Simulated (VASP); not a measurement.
A run of VASP 6.6.1:

Contents of INCAR:

```
PREC = Accurate ; ENCUT = 520
EDIFF = 1E-7 ; ISMEAR = -1
SIGMA = 0.05 ; LREAL = F
LASPH = T ; NELM = 100
ALGO = Normal ; ISIF = 2
LWAVE = F ; LCHARG = T
GGA = PE ; LELF = T
LVHAR = T ; NBANDS = 42
```

File KPOINTS:

```
Automatic mesh
0
Gamma
  7 7 4
```

Contents of POSCAR:

```
CdPPd5
1.0
    3.9419903600      0.0000000000      0.0000000000
    0.0000000000      3.9419903600      0.0000000000
    0.0000000000      0.0000000000      7.0100230300
Cd Pd P
1 5 1
Direct
    0.4935610000      0.5032360000     -0.0051340000
    0.0050370000      0.5126060000      0.3039790000
    0.5062810000      0.0174470000      0.2998970000
    0.0070380000      0.4947100000      0.7020180000
    0.4939680000     -0.0065840000      0.6968620000
    0.0076420000     -0.0044200000      0.0045740000
   -0.0007100000     -0.0139680000      0.4951640000
```

Potentials or basis: VASP PAW PBE potentials, release 64 (Cd, Pd, P).

The run is started by

```console
$ cat potpaw_PBE.64/Cd/POTCAR potpaw_PBE.64/Pd/POTCAR potpaw_PBE.64/P/POTCAR > POTCAR
$ mpirun -np 1 vasp_std > vasp.out
```

Hardware: 1 thread of AMD EPYC 9R14 (Zen 4), with other jobs on the host.

Task: How long does it take, and how much memory?

Result: Run time: 5.3 min on 1 thread of AMD EPYC 9R14 (Zen 4) (shared host), peak memory 0.46 GiB. Counts: scf iterations 16, k points 99.
